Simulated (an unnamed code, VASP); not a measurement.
# InMo8S14: VASP beside the unnamed code

One calculation is typed for both programs; each brings its own data sets and cutoff. How far apart do they land? The structure shown is the end of the VASP relaxation below.

Calculated with the unnamed code; plane waves, with VASP 6.6.1 beside it; single point at PBE.

### Step 1. Starting point

The cell holds 23 atoms: 8 Mo, 14 S and 1 In. Its edges and angles: a = 6.367 Å, b = 6.367 Å, c = 13.764 Å, α = 90.0°, β = 90.0°, γ = 120.0°. It derives from MoS2. Nearest the centre at fractional (0.333, 0.167, 0.250): Mo5 at 1.75 Å, Mo7 at 1.75 Å, Mo6 at 1.76 Å, In23 at 2.53 Å, S9 at 3.49 Å, S10 at 3.49 Å, S11 at 3.49 Å, S16 at 3.57 Å.

### Step 2. VASP: relaxation, PBE

This run makes the geometry at which the two programs are then compared.

Lines of VASP's logs that name or quote its potential files are left out.

Input file INCAR:

```
SYSTEM = InMo8S14
PREC = Normal
ENCUT = 280
EDIFF = 1E-05
NELM = 120
ISMEAR = 0
SIGMA = 0.05
LREAL = Auto
ALGO = Fast
GGA = PE
NBANDS = 104
ISPIN = 2
MAGMOM = 0 0 0 0 0.6 0 0.6 0 0 0 0 0 0 0 0 0 0 0 0 0 0 0 0.6
LASPH = .TRUE.
LMAXMIX = 4
LORBIT = 11
LWAVE = .FALSE.
LCHARG = .FALSE.
NCORE = 3
IBRION = 2
NSW = 60
ISIF = 2
EDIFFG = -0.05
POTIM = 0.4
MAXMIX = 40
ISYM = 0
```

Input file POSCAR:

```
InMo8S14
1.0
    6.3673263412      0.0000000000      0.0000000000
   -3.1836631706      5.5142663656      0.0000000000
    0.0000000000      0.0000000000     13.7636079834
Mo S In
8 14 1
Direct
    0.3363532458      0.1711084069      0.7495676616
    0.3321507133      0.6693950217      0.7503682850
    0.8355212932      0.1654145845      0.7478467590
    0.8321792861      0.6650496676      0.7511266287
    0.1643173653      0.3274183154      0.2482632997
    0.1706754184      0.8357988109      0.2490696577
    0.6674714101      0.3349494090      0.2506806418
    0.6698841057      0.8342635953      0.2498622042
    0.3344348486      0.6704957990      0.3602974306
    0.8329576570      0.1667863565      0.3614969784
    0.8331976291      0.6643044992      0.3648213884
    0.1674856720      0.3357603226      0.8653392741
    0.1662813612      0.8301571315      0.8613676960
    0.6719722830      0.3329296815      0.8625676047
    0.6667726631      0.8326390929      0.8648064177
    0.3334648376      0.6667165357      0.1353934755
    0.8329333692      0.1629168778      0.1373994453
    0.8353550912      0.6611366978      0.1328481407
    0.1732248611      0.3425744460      0.6349773852
    0.1638062686      0.8354694976      0.6352101778
    0.6644459191      0.3320707268      0.6372048926
    0.6658975318      0.8343412021      0.6361753147
    0.3301001934      0.1655066709      0.3621871308
```

Input file KPOINTS:

```
Automatic mesh
0
Gamma
2 2 1
0 0 0
```

The projector-augmented-wave data sets are Mo, S and In (PBE family, release 64).

Launch:

```
$ mpirun -np 3 vasp_std
```

Numbers of over 12 decimals in the logs are rounded to 6 here.

The program printed:

```text
[banner, memory and clock lines left out]
running    3 mpi-ranks, on    1 nodes
 distrk:  each k-point on    3 cores,    1 groups
 distr:  one band on    3 cores,    1 groups

 POSCAR found type information on POSCAR MoS In
 POSCAR found :  3 types and      23 ions
 LDA part: xc-table for (Slater+PW92), standard interpolation
 POSCAR, INCAR and KPOINTS ok, starting setup
 FFT: planning ... GRIDC
 FFT: planning ... GRID_SOFT
 FFT: planning ... GRID
 WAVECAR not read
 entering main loop
       N       E                     dE             d eps       ncg     rms          rms(c)
DAV:   1     0.480523977822E+03    0.48052E+03   -0.40023E+04  1680   0.685E+02
DAV:   2    -0.125631451945E+03   -0.60616E+03   -0.57086E+03  2152   0.182E+02
DAV:   3    -0.170798200807E+03   -0.45167E+02   -0.44177E+02  1960   0.507E+01
DAV:   4    -0.171860379318E+03   -0.10622E+01   -0.10578E+01  2056   0.865E+00
DAV:   5    -0.171891268709E+03   -0.30889E-01   -0.30872E-01  2000   0.138E+00    0.698E+01
RMM:   6    -0.163346042126E+03    0.85452E+01   -0.30358E+01  1664   0.112E+01    0.251E+01
RMM:   7    -0.161857917840E+03    0.14881E+01   -0.88261E+00  1664   0.649E+00    0.195E+01
RMM:   8    -0.161331011323E+03    0.52691E+00   -0.53173E+00  1664   0.500E+00    0.612E+00
RMM:   9    -0.160759485273E+03    0.57153E+00   -0.12789E+00  1664   0.265E+00    0.223E+00
RMM:  10    -0.160695634622E+03    0.63851E-01   -0.13454E-01  1664   0.102E+00    0.828E-01
RMM:  11    -0.160700379960E+03   -0.47453E-02   -0.54347E-02  1666   0.494E-01    0.874E-01
RMM:  12    -0.160693357283E+03    0.70227E-02   -0.22170E-02  1681   0.321E-01    0.423E-01
RMM:  13    -0.160693140969E+03    0.21631E-03   -0.37306E-03  1674   0.148E-01    0.246E-01
RMM:  14    -0.160693441067E+03   -0.30010E-03   -0.11129E-03  1676   0.728E-02    0.174E-01
RMM:  15    -0.160693677287E+03   -0.23622E-03   -0.62490E-04  1664   0.531E-02    0.101E-01
RMM:  16    -0.160693746491E+03   -0.69204E-04   -0.46848E-04  1665   0.439E-02    0.699E-02
RMM:  17    -0.160693736613E+03    0.98779E-05   -0.15596E-04  1626   0.270E-02    0.387E-02
RMM:  18    -0.160693737246E+03   -0.63261E-06   -0.54690E-05  1404   0.156E-02
   1 F= -.16069374E+03 E0= -.16068776E+03  d E =-.160694E+03  mag=     0.6235
[... from here on, the cycles between the ionic steps are left out ...]
   2 F= -.16194287E+03 E0= -.16193597E+03  d E =-.124914E+01  mag=     0.9726
   9 F= -.16299027E+03 E0= -.16299027E+03  d E =-.538082E+00  mag=    -0.0029
  10 F= -.16315740E+03 E0= -.16315737E+03  d E =-.167124E+00  mag=    -0.0005
  11 F= -.16316094E+03 E0= -.16316081E+03  d E =-.170664E+00  mag=     0.0006
  12 F= -.16321871E+03 E0= -.16321870E+03  d E =-.577783E-01  mag=    -0.0017
  13 F= -.16323020E+03 E0= -.16323020E+03  d E =-.692675E-01  mag=    -0.0002
  14 F= -.16325048E+03 E0= -.16325048E+03  d E =-.202806E-01  mag=     0.0001
  15 F= -.16325055E+03 E0= -.16325054E+03  d E =-.203445E-01  mag=     0.0002
  16 F= -.16325667E+03 E0= -.16325667E+03  d E =-.612505E-02  mag=    -0.0023
  17 F= -.16325673E+03 E0= -.16325672E+03  d E =-.618122E-02  mag=    -0.0012
 curvature:  -1.02 expect dE=-0.182E-02 dE for cont linesearch -0.133E-05
 trial: gam= 0.18362 g(F)=  0.178E-02 g(S)=  0.000E+00 ort =-0.136E-03 (trialstep = 0.122E+01)
 search vector abs. value=  0.220E-02
 bond charge predicted
       N       E                     dE             d eps       ncg     rms          rms(c)
DAV:   1    -0.163257359288E+03   -0.62688E-03   -0.21142E-01  1664   0.983E-01    0.271E-01
RMM:   2    -0.163257938583E+03   -0.57929E-03   -0.57206E-03  1664   0.196E-01    0.150E-01
RMM:   3    -0.163257865046E+03    0.73537E-04   -0.13498E-03  1665   0.893E-02    0.751E-02
RMM:   4    -0.163257880982E+03   -0.15936E-04   -0.26963E-04  1695   0.416E-02    0.609E-02
RMM:   5    -0.163257865894E+03    0.15088E-04   -0.56109E-05  1598   0.199E-02    0.483E-02
RMM:   6    -0.163257860256E+03    0.56380E-05   -0.19281E-05  1207   0.102E-02
  18 F= -.16325786E+03 E0= -.16325785E+03  d E =-.113049E-02  mag=    -0.0003
 trial-energy change:   -0.001130  1 .order   -0.001119   -0.002142   -0.000095
 step:   1.2782(harm=  1.2782)  dis= 0.00398  next Energy=  -163.257851 (dE=-0.112E-02)
 reached required accuracy - stopping structural energy minimisation
```

Hardware: 3 MPI ranks of Intel Xeon 6975P-C (Granite Rapids), shared host.

Parts of OUTCAR (step 2):

```text
ion  position               nearest neighbor table
   1  0.336  0.171  0.750-  21 2.38  14 2.42  19 2.43  13 2.43  20 2.43  12 2.43   4 3.15   3 3.17
                             2 3.18   2 3.19   3 3.20   4 3.22
   2  0.332  0.669  0.750-  13 2.36  19 2.40  22 2.42  15 2.43  12 2.43  20 2.43   4 3.17   1 3.18
                             3 3.18   3 3.19   1 3.19   4 3.20
   3  0.836  0.165  0.748-  22 2.39  21 2.41  14 2.41  19 2.43  15 2.44  12 2.44   1 3.17   4 3.18
                             2 3.18   2 3.19   4 3.19   1 3.20
   4  0.832  0.665  0.751-  13 2.39  14 2.39  15 2.41  21 2.41  20 2.43  22 2.43   1 3.15   2 3.17
                             3 3.18   3 3.19   2 3.20   1 3.22
   5  0.164  0.327  0.248-  17 2.38  23 2.39  10 2.40  16 2.43   9 2.44   8 3.14   6 3.15   7 3.18
                             7 3.19   6 3.22   8 3.22
   6  0.171  0.836  0.249-   9 2.37  23 2.39  16 2.41  18 2.45  11 2.45   5 3.15   7 3.17   8 3.18
                             8 3.18   7 3.20   5 3.22
   7  0.667  0.335  0.251-  10 2.39  11 2.40  23 2.41  18 2.42  17 2.43   6 3.17   8 3.17   5 3.18
                             5 3.19   8 3.20   6 3.20
   8  0.670  0.834  0.250-  17 2.38  10 2.39   9 2.39  11 2.43  16 2.43  18 2.47   5 3.14   7 3.17
                             6 3.18   6 3.18   7 3.20   5 3.22
   9  0.334  0.670  0.360-   6 2.37   8 2.39   5 2.44  23 3.17  23 3.20
  10  0.833  0.167  0.361-   7 2.39   8 2.39   5 2.40  23 3.17  23 3.20
  11  0.833  0.664  0.365-   7 2.40   8 2.43   6 2.45  23 3.18  23 3.19
  12  0.167  0.336  0.865-   2 2.43   1 2.43   3 2.44
  13  0.166  0.830  0.861-   2 2.36   4 2.39   1 2.43
  14  0.672  0.333  0.863-   4 2.39   3 2.41   1 2.42
  15  0.667  0.833  0.865-   4 2.41   2 2.43   3 2.44
  16  0.333  0.667  0.135-   6 2.41   5 2.43   8 2.43
  17  0.833  0.163  0.137-   5 2.38   8 2.38   7 2.43
  18  0.835  0.661  0.133-   7 2.42   6 2.45   8 2.47
  19  0.173  0.343  0.635-   2 2.40   3 2.43   1 2.43
  20  0.164  0.835  0.635-   4 2.43   1 2.43   2 2.43
  21  0.664  0.332  0.637-   1 2.38   3 2.41   4 2.41
  22  0.666  0.834  0.636-   3 2.39   2 2.42   4 2.43
  23  0.330  0.166  0.362-   5 2.39   6 2.39   7 2.41   9 3.17  10 3.17  11 3.18  11 3.19  10 3.20
                             9 3.20

 Found      4 irreducible k-points:

   k-points           NKPTS =      4   k-points in BZ     NKDIM =      4   number of bands    NBANDS=    104

   dimension x,y,z NGX =    28 NGY =   28 NGZ =   56
   dimension x,y,z NGXF=    56 NGYF=   56 NGZF=  112

   ENCUT  =  280.0 eV  20.58 Ry    4.54 a.u.   8.69  8.69 18.78*2*pi/ulx,y,z

   NELECT =     135.0000    total number of electrons

 k-points in reciprocal lattice and weights: Automatic mesh
   0.00000000  0.00000000  0.00000000       0.250
   0.50000000  0.00000000  0.00000000       0.250
   0.00000000  0.50000000  0.00000000       0.250
   0.50000000  0.50000000  0.00000000       0.250

 average (electrostatic) potential at core
       1 -39.9194       2 -39.9693       3 -39.9693       4 -39.9689       5 -39.1986
       6 -39.1982       7 -39.1984       8 -39.4719       9 -87.6164      10 -87.6129
      11 -87.6160      12 -87.8106      13 -87.8108      14 -87.8101      15 -87.8329
      16 -87.4443      17 -87.4441      18 -87.4466      19 -87.9397      20 -87.9434
      21 -87.9410      22 -87.8754      23 -38.1354

 E-fermi :   4.6847

 spin component 1
 k-point     1 :       0.0000    0.0000    0.0000
  band No.  band energies     occupation
    ...
     62       3.2703      1.00000
     63       3.5946      1.00000
     64       3.5953      1.00000
     65       4.0536      1.00000
     66       4.5382      0.99998
     67       4.8190      0.00007
     68       4.9718      0.00000
     69       4.9765      0.00000
     70       5.5265      0.00000
     71       5.5296      0.00000
    ...

 k-point     2 :       0.5000    0.0000    0.0000
  band No.  band energies     occupation
    ...
     64       3.2762      1.00000
     65       3.4130      1.00000
     66       3.9244      1.00000
     67       4.1100      1.00000
     68       4.5379      0.99998
     69       5.1798      0.00000
     70       5.2548      0.00000
     71       5.5597      0.00000
     72       5.5620      0.00000
     73       5.6113      0.00000
    ...

 k-point     3 :       0.0000    0.5000    0.0000
  band No.  band energies     occupation
    ...
     64       3.2777      1.00000
     65       3.4179      1.00000
     66       3.9230      1.00000
     67       4.1082      1.00000
     68       4.5420      0.99997
     69       5.1755      0.00000
     70       5.2580      0.00000
     71       5.5607      0.00000
     72       5.5639      0.00000
     73       5.6088      0.00000
    ...

 k-point     4 :       0.5000    0.5000    0.0000
  band No.  band energies     occupation
    ...
     65       3.4123      1.00000
     66       3.9242      1.00000
     67       4.1105      1.00000
     68       4.5358      0.99999
     69       5.1790      0.00000
     70       5.2548      0.00000
     71       5.5605      0.00000
     72       5.5639      0.00000
     73       5.6059      0.00000
     74       5.7772      0.00000
    ...

 spin component 2
 k-point     1 :       0.0000    0.0000    0.0000
  band No.  band energies     occupation
    ...
     62       3.2703      1.00000
     63       3.5946      1.00000
     64       3.5952      1.00000
     65       4.0536      1.00000
     66       4.5381      0.99998
     67       4.8191      0.00007
     68       4.9715      0.00000
     69       4.9767      0.00000
     70       5.5264      0.00000
     71       5.5297      0.00000
    ...

 k-point     2 :       0.5000    0.0000    0.0000
  band No.  band energies     occupation
    ...
     64       3.2762      1.00000
     65       3.4129      1.00000
     66       3.9244      1.00000
     67       4.1102      1.00000
     68       4.5378      0.99998
     69       5.1798      0.00000
     70       5.2545      0.00000
     71       5.5597      0.00000
     72       5.5621      0.00000
     73       5.6114      0.00000
    ...

  Total      -11.9500440    -11.9417493     -2.1008823     -0.0120365      0.0161404     -0.0812751
  in kB      -39.6189483    -39.5914480     -6.9652252     -0.0399056      0.0535115     -0.2694580
  external PRESSURE =     -28.7252072 kB  Pullay stress =       0.0000000 kB

  energy-cutoff  :      280.00
  volume of cell :      483.26
      direct lattice vectors                 reciprocal lattice vectors
     6.367326341  0.000000000  0.000000000     0.157051790  0.090673893  0.000000000
    -3.183663171  5.514266366  0.000000000     0.000000000  0.181347787  0.000000000
     0.000000000  0.000000000 13.763607983     0.000000000  0.000000000  0.072655368

 POSITION                                       TOTAL-FORCE (eV/Angst)
 -----------------------------------------------------------------------------------
      1.59279      0.92459     10.31135         0.009924      0.003494     -0.036126
      0.00368      3.68150     10.30909        -0.012209      0.003511     -0.023989
      4.77672      0.92408     10.30937        -0.004354     -0.001727     -0.033223
      3.18428      3.68389     10.30905         0.005532     -0.010820     -0.020547
      0.08184      1.79020      3.33536        -0.005664     -0.002608      0.010208
     -1.58643      4.67921      3.33473         0.002150      0.003021      0.012019
      3.10965      1.78963      3.33812         0.016501     -0.004887      0.006184
      1.59817      4.59008      3.34278        -0.019404      0.025804     -0.031094
      0.00223      3.66997      4.87683        -0.000733     -0.004301      0.004843
      4.78154      0.92004      4.87954         0.002844     -0.013609     -0.018249
      3.19383      3.67134      4.87897        -0.000165     -0.003068     -0.001192
      0.00152      1.84165     11.87359         0.003939      0.013688     -0.010959
     -1.58772      4.60120     11.87107        -0.017930      0.001359      0.014246
      3.18477      1.84503     11.87193        -0.007708     -0.004625      0.003077
      1.59325      4.60123     11.87305         0.001889      0.000885     -0.011735
     -0.00181      3.66804      1.80744         0.001437     -0.003584      0.040499
      4.77721      0.92380      1.81071         0.013848     -0.000413      0.029037
      3.19612      3.66505      1.80914        -0.001060      0.008080      0.034949
      0.01046      1.83901      8.74112         0.003185     -0.011577      0.004648
     -1.58961      4.61164      8.74161         0.002313      0.001169      0.001340
      3.17452      1.84008      8.74276         0.007746     -0.008060     -0.008560
      1.59326      4.60185      8.74898         0.002216      0.001373     -0.000873
      1.60006      0.91037      5.96670        -0.004296      0.006894      0.035496
 -----------------------------------------------------------------------------------
    total drift:                               -0.008660     -0.017289     -0.015060

  FREE ENERGIE OF THE ION-ELECTRON SYSTEM (eV)
  ---------------------------------------------------
  free  energy   TOTEN  =      -163.2578602559 eV

  energy  without entropy=     -163.2578494772  energy(sigma->0) =     -163.25785487

 reached required accuracy - stopping structural energy minimisation

 total charge
# of ion       s       p       d       tot
------------------------------------------
    1        0.417   0.596   4.464   5.477
    2        0.413   0.590   4.449   5.452
    3        0.413   0.590   4.449   5.452
    4        0.413   0.590   4.450   5.453
    5        0.392   0.452   4.337   5.180
    6        0.392   0.452   4.337   5.181
    7        0.392   0.452   4.338   5.181
    8        0.424   0.612   4.470   5.506
    9        1.357   2.343   0.000   3.700
   10        1.357   2.342   0.000   3.699
   11        1.357   2.343   0.000   3.700
   12        1.367   2.336   0.000   3.702
   13        1.367   2.336   0.000   3.703
   14        1.367   2.336   0.000   3.702
   15        1.367   2.334   0.000   3.700
   16        1.362   2.331   0.000   3.693
   17        1.362   2.331   0.000   3.693
   18        1.362   2.331   0.000   3.693
   19        1.365   2.338   0.000   3.704
   20        1.365   2.338   0.000   3.704
   21        1.365   2.339   0.000   3.704
   22        1.366   2.343   0.000   3.708
   23        1.429   0.613   0.072   2.114
--------------------------------------------------
tot         23.767  37.667  35.366  96.800

 magnetization (x)
# of ion       s       p       d       tot
------------------------------------------
    1       -0.000   0.000   0.000   0.000
    2        0.000  -0.000   0.000   0.000
    3       -0.000  -0.000  -0.000  -0.000
    4       -0.000  -0.000   0.000  -0.000
    5       -0.000  -0.000  -0.000  -0.000
    6       -0.000  -0.000  -0.000  -0.000
    7        0.000   0.000   0.000   0.000
    8        0.000   0.000   0.000   0.000
    9       -0.000   0.000   0.000   0.000
   10        0.000  -0.000   0.000  -0.000
   11       -0.000   0.000   0.000   0.000
   12        0.000  -0.000   0.000  -0.000
   13        0.000  -0.000   0.000  -0.000
   14        0.000  -0.000   0.000  -0.000
   15        0.000  -0.000   0.000  -0.000
   16        0.000   0.000   0.000   0.000
   17        0.000   0.000   0.000   0.000
   18        0.000  -0.000   0.000   0.000
   19       -0.000   0.000   0.000   0.000
   20       -0.000   0.000   0.000   0.000
   21       -0.000   0.000   0.000   0.000
   22       -0.000   0.000   0.000   0.000
   23        0.000   0.000   0.000   0.000
--------------------------------------------------
tot          0.000   0.000  -0.000   0.000

[... 2 further parts left out ...]
```

CONTCAR:

```
InMo8S14
   1.00000000000000
     6.3673263412000001    0.0000000000000000    0.0000000000000000
    -3.1836631706000000    5.5142663656000002    0.0000000000000000
     0.0000000000000000    0.0000000000000000   13.7636079834000000
  Mo              S               In
     8    14     1
Direct
     0.3339875309888438    0.1676730071823744    0.7491752823742058
     0.3343940478178372    0.6676314315752480    0.7490107195135796
     0.8339821527658278    0.1675798420217245    0.7490312802917293
     0.8341300187192999    0.6680654712114863    0.7490081443627610
     0.1751778778913378    0.3246482490417941    0.2423316459226130
     0.1751306863753924    0.8485635324816508    0.2422863477934652
     0.6506485757722505    0.3245457109825205    0.2425326148921265
     0.6671963825351404    0.8324014666184697    0.2428709129743183
     0.3331206035969357    0.6655412849720715    0.3543275498775097
     0.8343737578859132    0.1668471747941868    0.3545250023849988
     0.8344914272265941    0.6657895923344747    0.3544831209779769
     0.1672275913227067    0.3339791543964335    0.8626803450562462
     0.1678541442926305    0.8344180985196488    0.8624967067944364
     0.6674690696271688    0.3345915840129168    0.8625591631121372
     0.6674348746514175    0.8344231361100549    0.8626411601297017
     0.3323104994448097    0.6651910877949270    0.1313202693431039
     0.8340331787422233    0.1675283175535840    0.1315581431603774
     0.8342813893245546    0.6646492239700664    0.1314439484546026
     0.1683930746712925    0.3335007540593828    0.6350895248406987
     0.1685040615007983    0.8363110845505971    0.6351248739814045
     0.6654102642543062    0.3336938891366668    0.6352085450467547
     0.6674925166956078    0.8345359070779860    0.6356601242018486
     0.3338392977971063    0.1650943488017375    0.4335124647134043
```

The moments of the start collapse, so the state is non-magnetic; other starts or orders were not tried. The data sets Mo and In keep the semicore shell frozen, which is cheaper and a little less accurate.

[end of part 1 of 2]

[Lines on the potential files, build, host, timing and source positions are cut from VASP's logs without a mark.]

[Logs are printed without paths, hosts, clocks, repeated set-up lines and the standing remarks that a program may print on its own settings, such as how far it seeks lower states.]

[Hosts, paths, dates, database ids (printed as entryN), source tags and the programs' standing remarks are cut or masked in the printed files.]
